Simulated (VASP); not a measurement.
# Al (P6_3/mmc) in VASP: further runs

Al is run at these levels: LDA; tasks: relaxation of cell and atoms.

All numbers are computed with VASP 6.6.1; they aren't measurements. Logs are shortened: lines on timing, memory, paths and dates and some standing lists are left out, and cuts for length are marked.

### Step 1. The cell of the first run

Symmetry: P6_3/mmc, No. 194, hexagonal system. The conventional cell has a = 2.720 Å, b = 2.720 Å, c = 8.926 Å, α = 90.00°, β = 90.00°, γ = 120.00°. Within 3.6 Å of Al (site symmetry -3m) lie 12 Al at 2.72 to 2.73 Å. Within 3.6 Å of Al (site symmetry -6m2) lie 12 Al at 2.72 to 2.73 Å.

This isn't the form of Al at room conditions, which is fcc.

### Step 2. Relaxation of cell and atoms, LDA, target pressure 22 GPa, at which the enthalpy is minimised

The input, INCAR:

```
SYSTEM = Al
PREC     = Accurate       ! precision mode
ENCUT    = 600            ! plane-wave cutoff, eV
EDIFF    = 1E-6           ! SCF threshold, eV
ISMEAR   = -1             ! smearing method
SIGMA    = 0.15           ! smearing width, eV
LREAL    = .False.        ! projectors in reciprocal space
LASPH    = .True.         ! aspherical terms in the spheres
NELM     = 60             ! most SCF steps
ALGO     = Fast           ! electronic algorithm
ISIF     = 3              ! what is computed and relaxed
LWAVE    = .False.        ! write WAVECAR
LCHARG   = .False.        ! write CHGCAR
IBRION   = 2              ! ionic algorithm
NSW      = 80             ! ionic steps
EDIFFG   = -0.001         ! ionic threshold
PSTRESS  = 220.0
```

The input, KPOINTS:

```
Automatic mesh
0
Gamma
  18 18 6
  0 0 0
```

The input, POSCAR:

```
Al
1.0
    2.7200318425      0.0000000000      0.0000000000
   -1.3600159213      2.3556166747      0.0000000000
    0.0000000000      0.0000000000      8.9257406794
Al
4
Direct
    0.0000000000      0.0000000000      0.0000000000
    0.3333333333      0.6666666667      0.2500000000
    0.0000000000      0.0000000000      0.5000000000
    0.6666666667      0.3333333333      0.7500000000
```

Potentials or basis: VASP PAW LDA potentials, release 64 (Al).

The run is started by

```console
> cat potpaw_LDA.64/Al/POTCAR > POTCAR
> mpirun -np 1 vasp_std > vasp.out
```

OUTCAR:

```text
SYSTEM = Al
   PREC = Accurate
   ENCUT = 600
   EDIFF = 1E-6
   ISMEAR = -1
   LREAL = .False.
   LASPH = .True.
   NELM = 60
   ISIF = 3
   IBRION = 2
   NSW = 80
   EDIFFG = -0.001
   PSTRESS = 220.0

 ion  position               nearest neighbor table
   1  0.000  0.000  0.000-   2 2.73   4 2.73   4 2.73   2 2.73   4 2.73   2 2.73
   2  0.333  0.667  0.250-   1 2.73   3 2.73   1 2.73   3 2.73   1 2.73   3 2.73
   3  0.000  0.000  0.500-   2 2.73   4 2.73   4 2.73   2 2.73   4 2.73   2 2.73
   4  0.667  0.333  0.750-   1 2.73   3 2.73   1 2.73   3 2.73   1 2.73   3 2.73

  LATTYP: Found a hexagonal cell.
 ALAT       =     2.7200318425
 C/A-ratio  =     3.2814838929

  Lattice vectors:

 A1 = (   2.7200318425,   0.0000000000,   0.0000000000)
 A2 = (  -1.3600159213,   2.3556166747,   0.0000000000)
 A3 = (   0.0000000000,   0.0000000000,   8.9257406794)

Analysis of symmetry for initial positions (statically):
=====================================================================
 Subroutine PRICEL returns:
 Original cell was already a primitive cell.

 Routine SETGRP: Setting up the symmetry group for a
 hexagonal supercell.

 Subroutine GETGRP returns: Found 24 space group operations
 (whereof 12 operations were pure point group operations)
 out of a pool of 24 trial point group operations.

The static configuration has the point symmetry D_3d.
 The point group associated with its full space group is D_6h.

Analysis of symmetry for dynamics (positions and initial velocities):
=====================================================================
 Subroutine PRICEL returns:
 Original cell was already a primitive cell.

 Routine SETGRP: Setting up the symmetry group for a
 hexagonal supercell.

 Subroutine GETGRP returns: Found 24 space group operations
 (whereof 12 operations were pure point group operations)
 out of a pool of 24 trial point group operations.

The dynamic configuration has the point symmetry D_3d.
 The point group associated with its full space group is D_6h.

 Subroutine INISYM returns: Found 24 space group operations
 (whereof 12 operations are pure point group operations),
 and found     1 'primitive' translations

----------------------------------------------------------------------------------------

                                     Primitive cell

  volume of cell :      57.1904

  direct lattice vectors                    reciprocal lattice vectors
     2.720031843  0.000000000  0.000000000     0.367642755  0.212258644  0.000000000
    -1.360015921  2.355616675  0.000000000     0.000000000  0.424517287  0.000000000
[... 77 lines left out ...]
   NGX,Y,Z   is equivalent  to a cutoff of  14.67, 14.67, 13.41 a.u.
   NGXF,Y,Z  is equivalent  to a cutoff of  29.34, 29.34, 26.82 a.u.
 SYSTEM =  Al
   PREC   = accura    normal or accurate (medium, high low for compatibility)
   ISTART =      0    job   : 0-new  1-cont  2-samecut
   ICHARG =      2    charge: 1-file 2-atom 10-const
   ISPIN  =      1    spin polarized calculation?
   LNONCOLLINEAR =      F non collinear calculations
   LSORBIT =      F    spin-orbit coupling
   LASPH  =      T    aspherical Exc in radial PAW
   ENCUT  =  600.0 eV  44.10 Ry    6.64 a.u.   5.43  5.43 17.83*2*pi/ulx,y,z
   NELM   =     60;   NELMIN=  2; NELMDL= -5     # of ELM steps
   EDIFF  = 0.1E-05   stopping-criterion for ELM
   LREAL  =      F    real-space projection
   EDIFFG = -.1E-02   stopping-criterion for IOM
   NSW    =     80    number of steps for IOM
   IBRION =      2    ionic relax: 0-MD 1-quasi-New 2-CG
   NFREE  =      1    steps in history (QN), initial steepest desc. (CG)
   ISIF   =      3    stress and relaxation
   ISYM   =      2    0-nonsym 1-usesym 2-fastsym
   POTIM  = 0.5000    time-step for ionic-motion
   TEBEG  =    0.0;   TEEND  =   0.0 temperature during run
   PSTRESS=  220.0 pullay stress
   NELECT =      12.0000    total number of electrons
   NUPDOWN=      -1.0000    fix difference up-down
   EMIN   =  10.00;   EMAX   =-10.00  energy-range for DOS
   EFERMI =   0.00;   METHOD = LEGACY
   ISMEAR =    -1;   SIGMA  =   0.15  broadening in eV -4-tet -1-fermi 0-gaus
   EFERMI_NEDOS =   21; number of points for ismear=-14 and -15
   IALGO  =     68    algorithm
   IMIX   =      4    mixing-type and parameters
     AMIX     =   0.40;   BMIX     =  1.00
     AMIX_MAG =   1.60;   BMIX_MAG =  1.00
  volume/ion in A,a.u.               =      14.30        96.48
  Fermi-wavevector in a.u.,A,eV,Ry     =   0.972809  1.838343 12.875976  0.946358
  Thomas-Fermi vector in A             =   2.103138
   LORBIT       =      0    0 simple, 1 ext, 2 COOP (PROOUT), +10 PAW based schemes
   GGA     = CA    functional components
   LHFCALC =     F    Hartree Fock is set to
   AEXX    =    0.0000 exact exchange contribution
   IVDW    =     0    specifies the selected vdW correction
   LEPSILON=     F    determine dielectric tensor
   LRPA    =     F    only Hartree local field effects (RPA)
 conjugate gradient relaxation of ions
 non-spin polarized calculation
 RMM-DIIS sequential band-by-band and
  energy-cutoff  :      600.00
  volume of cell :       57.19
 maximum number of plane-waves:      1962
 NGX is ok and might be reduce to    24
   NGX = 11   NGY = 11   NGZ = 35

--------------------------------------- Ionic step        1  -------------------------------------------

 number of electron      12.0000000 magnetization

 Free energy of the ion-electron system (eV)
  ---------------------------------------------------
  ext. energy  EPLUGINS =         0.00000000
  ---------------------------------------------------
  free energy    TOTEN  =       -16.56861505 eV

  energy without entropy =      -16.46331395  energy(sigma->0) =      -16.51596450

 E-fermi :   9.3442     XC(G=0): -10.8850

 val. band max:        9.3437471462   @ k =   0.3333   0.3333   0.3333
 cond. band min:       9.3747396086   @ k =   0.3333   0.1111   0.0000
 fundamental gap:      0.0309924623
 Fermi energy:         9.3441581319

 k-point     1 :       0.0000    0.0000    0.0000
  band No.  band energies     occupation
      1      -2.7628      2.00000
      2      -0.9248      2.00000
      3      -0.9244      2.00000
      4       4.1985      2.00000
      5       4.7021      2.00000
      6      12.9788      0.00000
      7      12.9943      0.00000
      8      21.1358      0.00000
      9      21.1477      0.00000
     10      21.1716      0.00000
[... 578 lines left out ...]
--------------------------------------- Ionic step        8  -------------------------------------------

 number of electron      12.0000000 magnetization

 Free energy of the ion-electron system (eV)
  ---------------------------------------------------
  ext. energy  EPLUGINS =         0.00000000
  ---------------------------------------------------
  free energy    TOTEN  =       -16.16375245 eV

  energy without entropy =      -16.06484344  energy(sigma->0) =      -16.11429795

 E-fermi :  10.1895     XC(G=0): -11.1664

 val. band max:       10.1859663680   @ k =   0.2778   0.1111   0.1667
 cond. band min:      10.1930168817   @ k =   0.2222   0.2222   0.3333
 fundamental gap:      0.0070505137
 Fermi energy:        10.1894599368

 k-point     1 :       0.0000    0.0000    0.0000
  band No.  band energies     occupation
      1      -2.4468      2.00000
      2      -0.5196      2.00000
      3      -0.5175      2.00000
      4       4.7574      2.00000
      5       5.4644      2.00000
      6      14.0088      0.00000
      7      14.0267      0.00000
      8      22.4619      0.00000
      9      22.4646      0.00000
     10      22.5505      0.00000
[... 334 lines left out ...]
  energy  without entropy=      -16.0648434379  energy(sigma->0) =      -16.11429795

  enthalpy is  TOTEN    =        -8.8581798221 eV   P V=        7.3055726316

 reached required accuracy - stopping structural energy minimisation
```

OSZICAR:

```text
N       E                     dE             d eps       ncg     rms          rms(c)
DAV:   1     0.110985132795E+02    0.11099E+02   -0.49667E+03  2976   0.106E+03
DAV:   2    -0.156985253060E+02   -0.26797E+02   -0.25465E+02  3942   0.113E+02
DAV:   3    -0.166920778942E+02   -0.99355E+00   -0.94471E+00  4074   0.187E+01
[... 43 lines left out ...]
DAV:   1    -0.161640376426E+02    0.18059E-02   -0.11177E-04  3654   0.621E-02    0.595E-03
RMM:   2    -0.161640369397E+02    0.70285E-06   -0.77762E-07  1832   0.712E-03
   7 F= -.88581803E+01 E0= -.88087242E+01  d E =-.668545E-05
       N       E                     dE             d eps       ncg     rms          rms(c)
DAV:   1    -0.161637524750E+02    0.28517E-03   -0.16749E-06  3196   0.837E-03    0.107E-03
RMM:   2    -0.161637524537E+02    0.21303E-07   -0.39792E-08   806   0.164E-03
   8 F= -.88581798E+01 E0= -.88087253E+01  d E =-.624615E-05
```

Wall time 2.7 min (1 thread of AMD EPYC 9R45 (Zen 5), shared host); peak memory 0.2 GiB.

Results:

- Free energy: -16.1638 eV
- Relaxed volume: 13.30 Å³/atom
- Relaxed cell: a = 2.656 Å, b = 2.656 Å, c = 8.707 Å, α = 90.00°, β = 90.00°, γ = 120.00°
- Space group after relaxing (to 0.1 Å): P6_3/mmc (No. 194)
- Energy change on relaxing (the run minimises the enthalpy): +101.2 meV/atom
- Ionic steps: 8
- Pressure after relaxing: 22.0 GPa
- Band gap on the k mesh: zero (bands 6 and 7 overlap by 5.93 eV)

The path:
```csv
step,energy change (eV),largest force (eV/Å),pressure (GPa),volume (Å³)
1,0.0000,0.0000,11.16,57.19
2,1.0560,0.0000,35.88,49.55
3,0.3981,0.0000,21.84,53.25
4,0.4086,0.0000,22.09,53.18
5,0.4011,0.0000,21.92,53.23
6,0.4028,0.0000,21.96,53.22
7,0.4046,0.0000,22.00,53.21
8,0.4049,0.0000,22.00,53.20
```

Final structure:
```
CELL_PARAMETERS angstrom
2.65627 0.00000 0.00000
-1.32814 2.30040 0.00000
0.00000 0.00000 8.70694
ATOMIC_POSITIONS crystal
Al 0.00000 0.00000 0.00000
Al 0.33333 0.66667 0.25000
Al 0.00000 0.00000 0.50000
Al 0.66667 0.33333 0.75000
```

Caveat: the cell is relaxed towards a set pressure, so the run minimises the enthalpy, not the energy; the highest band is partly filled, so the run has too few bands.

### Step 3. Relaxation of cell and atoms, LDA

This run uses another cell than the first one, of 15.90 Å³/atom.

The input, INCAR:

```
PREC     = Accurate       # precision mode
ENCUT    = 600            # plane-wave cutoff, eV
EDIFF    = 1E-7           # SCF threshold, eV
ISMEAR   = 0              # smearing method
SIGMA    = 0.1            # smearing width, eV
LREAL    = F              # projectors in reciprocal space
LASPH    = T              # aspherical terms in the spheres
NELM     = 80             # most SCF steps
ALGO     = Fast           # electronic algorithm
ISIF     = 3              # what is computed and relaxed
LWAVE    = F              # write WAVECAR
LCHARG   = F              # write CHGCAR
IBRION   = 2              # ionic algorithm
NSW      = 100            # ionic steps
EDIFFG   = -0.005         # ionic threshold
```

The input, KPOINTS:

```
Automatic mesh
0
Gamma
  18 18 6
```

The input, POSCAR:

```
Al
1.0
    2.8270770242      0.0000000000      0.0000000000
   -1.4135385121      2.4483205214      0.0000000000
    0.0000000000      0.0000000000      9.1859930700
Al
4
Direct
    0.0000000000      0.0000000000      0.0000000000
    0.3333333300      0.6666666700      0.2500000000
    0.0000000000      0.0000000000      0.5000000000
    0.6666666700      0.3333333300      0.7500000000
```

Potentials or basis: VASP PAW LDA potentials, release 64 (Al).

The run is started by

```console
> cat potpaw_LDA.64/Al/POTCAR > POTCAR
> mpirun -np 1 vasp_std > vasp.out
```

Wall time 2.8 min (1 thread of AMD EPYC 9R45 (Zen 5), shared host); peak memory 0.21 GiB.

The run converged. Its results:

* Free energy: -16.7178 eV
* Relaxed volume: 15.88 Å³/atom
* Relaxed cell: a = 2.815 Å, b = 2.815 Å, c = 9.254 Å, α = 90.00°, β = 90.00°, γ = 120.00°
* Space group after relaxing (to 0.1 Å): P6_3/mmc (No. 194)
* Energy gained by relaxing: 0.4 meV/atom
* Ionic steps: 6
* Pressure after relaxing: 0.0 GPa
* Band gap on the k mesh: zero (bands 6 and 7 overlap by 5.47 eV)

Step by step:
| step | energy change (eV) | largest force (eV/Å) | pressure (GPa) | volume (Å³) |
| --- | --- | --- | --- | --- |
| 1 | 0.0000 | 0.0000 | -0.12 | 63.58 |
| 2 | -0.0011 | 0.0000 | 0.03 | 63.48 |
| 3 | -0.0016 | 0.0000 | 0.26 | 63.32 |
| 4 | -0.0016 | 0.0000 | 0.21 | 63.35 |
| 5 | -0.0017 | 0.0000 | -0.07 | 63.56 |
| 6 | -0.0017 | 0.0000 | 0.01 | 63.51 |

Final structure:
```
Al
1.0
     2.81494    0.00000    0.00000
    -1.40747    2.43781    0.00000
     0.00000    0.00000    9.25433
Al
4
Direct
  0.00000 0.00000 0.00000
  0.33333 0.66667 0.25000
  0.00000 0.00000 0.50000
  0.66667 0.33333 0.75000
```

Levels at points of the mesh, in eV from the Fermi level:
```tsv
k point	band 3	band 4	band 5	band 6	band 7	band 8	band 9	band 10
(0.00, 0.00, 0.00)	-9.64	-4.73	-4.52	3.38	3.39	10.97	10.97	11.14
(0.50, 0.00, 0.00)	-3.98	-3.92	-3.36	-3.28	0.84	1.29	1.30	1.64
(0.00, 0.00, 0.50)	-7.54	-7.54	-0.96	-0.96	8.29	8.29	11.29	11.29
(0.50, 0.00, 0.50)	-4.85	-4.85	-1.88	-1.88	-1.21	-1.21	4.60	4.60
```

[end of part 1 of 2]

The gap in the log of VASP goes by the Fermi energy; the results here count the filled bands.